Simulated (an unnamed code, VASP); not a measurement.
# WF6 (Pnma): VASP beside the unnamed code, part 3 of 3

Aim: how closely do two programs agree when they are given the same cell, functional and k mesh? Of the first pair: The structure shown is the start of the unnamed-code relaxation below; VASP solves that cell, so the two are compared at the walk's first step.

VASP 6.6.1 and the unnamed code.

So far. Step 3 (VASP: single point, PBEsol, start cell, pair 1): The run ends at a pressure of 0.34 GPa, with forces up to 0.11 eV/Å.

## Step 6: VASP: single point, PBEsol, relaxed cell, pair 2

Level of this step: PBEsol, no spin polarisation; plane waves and PAW (W, F) (VASP).

The same cell, functional, mesh and smearing now go to VASP, with its own data sets.

Input file INCAR:

```
SYSTEM = WF6
PREC = Accurate
ENCUT = 600
EDIFF = 1E-06
NELM = 120
ISMEAR = -1
SIGMA = 0.01
LREAL = .FALSE.
ALGO = Normal
GGA = PS
NBANDS = 116
LASPH = .TRUE.
LORBIT = 11
LWAVE = .FALSE.
LCHARG = .FALSE.
ISIF = 2
GGA_COMPAT = .FALSE.
EFERMI = MIDGAP
KPAR = 4
```

Input file POSCAR:

```
WF6
1.0
   10.2874499144      0.0000000000      0.0000000000
    0.0000000000      9.3344256801      0.0000000000
    0.0000000000      0.0000000000      5.4295567099
W F
4 24
Direct
    0.3672494388      0.7500000000      0.5688760006
    0.1327505612      0.2500000000      0.0688760006
    0.6327505612      0.2500000000      0.4311239994
    0.8672494388      0.7500000000      0.9311239994
    0.7353963066      0.3897007006      0.5708228127
    0.7646036934      0.6102992994      0.0708228127
    0.2646036934      0.8897007006      0.4291771873
    0.2353963066      0.1102992994      0.9291771873
    0.9715950734      0.7500000000      0.2067672713
    0.5284049266      0.2500000000      0.7067672713
    0.0284049266      0.2500000000      0.7932327287
    0.4715950734      0.7500000000      0.2932327287
    0.7624758461      0.7500000000      0.6556607139
    0.7375241539      0.2500000000      0.1556607139
    0.2375241539      0.2500000000      0.3443392861
    0.2624758461      0.7500000000      0.8443392861
    0.9702375039      0.8892206256      0.7906203569
    0.5297624961      0.1107793744      0.2906203569
    0.0297624961      0.3892206256      0.2093796431
    0.4702375039      0.6107793744      0.7093796431
    0.0297624961      0.1107793744      0.2093796431
    0.4702375039      0.8892206256      0.7093796431
    0.9702375039      0.6107793744      0.7906203569
    0.5297624961      0.3892206256      0.2906203569
    0.7646036934      0.8897007006      0.0708228127
    0.7353963066      0.1102992994      0.5708228127
    0.2353963066      0.3897007006      0.9291771873
    0.2646036934      0.6102992994      0.4291771873
```

Input file KPOINTS:

```
Automatic mesh
0
Gamma
3 3 6
0 0 0
```

Potentials, in the order of the species: W and F (PBE family, release 64).

On the command line:

```
$ mpirun -np 4 vasp_std
```

The log of the run:

```text
[banner, memory and clock lines left out]
running    4 mpi-ranks, on    1 nodes
[...]
[... a notice as in an earlier step ...]

 [... a notice as in an earlier step ...]

 LDA part: xc-table for (Slater+PW92), standard interpolation
 POSCAR, INCAR and KPOINTS ok, starting setup
[...]
entering main loop
       N       E                     dE             d eps       ncg     rms          rms(c)
DAV:   1     0.168277448410E+04    0.16828E+04   -0.11192E+05  3792   0.170E+03
DAV:   2    -0.760980905187E+02   -0.17589E+04   -0.17200E+04  4672   0.418E+02
DAV:   3    -0.210004760411E+03   -0.13391E+03   -0.13314E+03  4136   0.121E+02
DAV:   4    -0.211847507896E+03   -0.18427E+01   -0.18400E+01  4144   0.159E+01
[...]
DAV:  12    -0.176205026113E+03    0.60047E-04   -0.90164E-04  4352   0.101E-01    0.447E-02
DAV:  13    -0.176205024057E+03    0.20559E-05   -0.10825E-04  4092   0.423E-02    0.751E-02
DAV:  14    -0.176205024999E+03   -0.94184E-06   -0.25125E-06  2920   0.551E-03
   1 F= -.17620502E+03 E0= -.17620502E+03  d E =0.000000E+00
```

OUTCAR, selected parts (step 6):

```text
  Total        3.8765314      3.8634397      3.8748724      0.0000000      0.0000000      0.0000000
  in kB       11.9122603     11.8720307     11.9071626      0.0000000      0.0000000      0.0000000
  external PRESSURE =      11.8971512 kB  Pullay stress =       0.0000000 kB

 POSITION                                       TOTAL-FORCE (eV/Angst)
 -----------------------------------------------------------------------------------
      3.77806      7.00082      3.08874        -0.002155      0.000000      0.002283
      1.36566      2.33361      0.37397         0.002155      0.000000      0.002283
      6.50939      2.33361      2.34081         0.002155     -0.000000     -0.002283
      8.92179      7.00082      5.05559        -0.002155      0.000000     -0.002283
      7.56535      3.63763      3.09931         0.193987      0.240079      0.139650
      7.86582      5.69679      0.38454        -0.193987     -0.240079      0.139650
      2.72210      8.30485      2.33024        -0.193987      0.240079     -0.139650
      2.42163      1.02958      5.04502         0.193987     -0.240079     -0.139650
      9.99524      7.00082      1.12265         0.197421      0.000000      0.276420
      5.43594      2.33361      3.83743        -0.197421     -0.000000      0.276420
      0.29221      2.33361      4.30690        -0.197421     -0.000000     -0.276420
      4.85151      7.00082      1.59212         0.197421      0.000000     -0.276420
      7.84393      7.00082      3.55995        -0.197226      0.000000     -0.273968
      7.58724      2.33361      0.84517         0.197226      0.000000     -0.273968
[...]
-----------------------------------------------------------------------------------
    total drift:                                0.000000     -0.000000      0.000000

  FREE ENERGIE OF THE ION-ELECTRON SYSTEM (eV)
  ---------------------------------------------------
  free  energy   TOTEN  =      -176.2050249990 eV

  energy  without entropy=     -176.2050249990  energy(sigma->0) =     -176.20502500

[... 1 part as in an earlier step ...]

[... 2 further parts left out ...]
[key lines of the parts left out:]
E-fermi :  -3.1275
```

The run ends at a pressure of 1.19 GPa, with forces up to 0.34 eV/Å.

## Step 7: Comparison

What differs besides the data sets and the points named for the pairs above, as far as they apply: the data sets hold 224 valence electrons in the unnamed code (on its default PAW (the set named soft_2) files) and 192 in VASP; the cutoff is 420 eV in the unnamed code and 600 eV in VASP; the unnamed code's pressure holds a Pulay correction, VASP's none. Total energies have different zeros and are not compared.

The two programs side by side:

| quantity | unnamed code | VASP | difference |
| --- | --- | --- | --- |
| pressure (GPa) | 0.03 | 1.19 | -1.16 |
| gap on the k mesh (eV) | 5.277 | 5.123 | +0.154 |

Forces on 7 of the 28 atoms, those with the largest forces and the largest differences (eV/Å; atoms numbered as in POSCAR):

| atom | unnamed code x, y, z | VASP x, y, z |
| --- | --- | --- |
| F9 | 0.000, 0.000, 0.001 | 0.197, 0.000, 0.276 |
| F10 | 0.000, 0.000, 0.001 | -0.197, 0.000, 0.276 |
| F11 | 0.000, 0.000, -0.001 | -0.197, 0.000, -0.276 |
| F12 | 0.000, 0.000, -0.001 | 0.197, 0.000, -0.276 |
| F18 | -0.001, -0.001, -0.001 | -0.196, -0.239, -0.140 |
| F19 | -0.001, 0.001, 0.001 | -0.196, 0.239, 0.140 |
| F20 | 0.001, -0.001, 0.001 | 0.196, -0.239, 0.140 |

The forces differ by 181 meV/Å r.m.s., where the r.m.s. force is 0.001 eV/Å in the unnamed code and 0.181 eV/Å in VASP: the atoms lie near their places of rest in the unnamed code, so a percentage would say little (all taken over all components). A gap on the mesh is an upper bound, since the band edges may lie between its points; neither run holds spin-orbit coupling, which can move the band edges of a compound of W.

## Step 8: Summary of results

- r.m.s. force difference (single point, PBEsol, start cell, pair 1): 174 meV/Å
- r.m.s. force difference (single point, PBEsol, relaxed cell, pair 2): 181 meV/Å
- difference in pressure (single point, PBEsol, relaxed cell, pair 2): -1.2 GPa
- difference in gap on the k mesh (single point, PBEsol, relaxed cell, pair 2): 0.15 eV

In words: The r.m.s. force difference is 181 meV/Å (single point, PBEsol, relaxed cell, pair 2), beyond the 12 meV/Å picked in this series as the mark of a large difference. The data sets hold unlike numbers of valence electrons (224 in the unnamed code and 192 in VASP), so part of the differences may come from the potentials. What causes the difference of the single point, PBEsol, start cell, pair 1 pair stays open here. By the marks of this series, far apart in the single point, PBEsol, relaxed cell, pair 2 pair: the r.m.s. force difference, 181 meV/Å, the difference in pressure, -1.2 GPa and the difference in gap on the k mesh, 0.15 eV. What causes the difference of the single point, PBEsol, relaxed cell, pair 2 pair stays open here. Such differences can come from data sets, numerical settings and the points named under the comparisons, not from the functional's error against experiment.

[Lines on the potential files, build, host, timing and source positions are cut from VASP's logs without a mark.]

[Logs are printed without paths, hosts, clocks, repeated set-up lines and the standing remarks that a program may print on its own settings, such as how far it seeks lower states.]

[Hosts, paths, dates, database ids (printed as entryN), source tags and the programs' standing remarks are cut or masked in the printed files.]

[VASP runs that did not converge can be left out without a line of their own.]
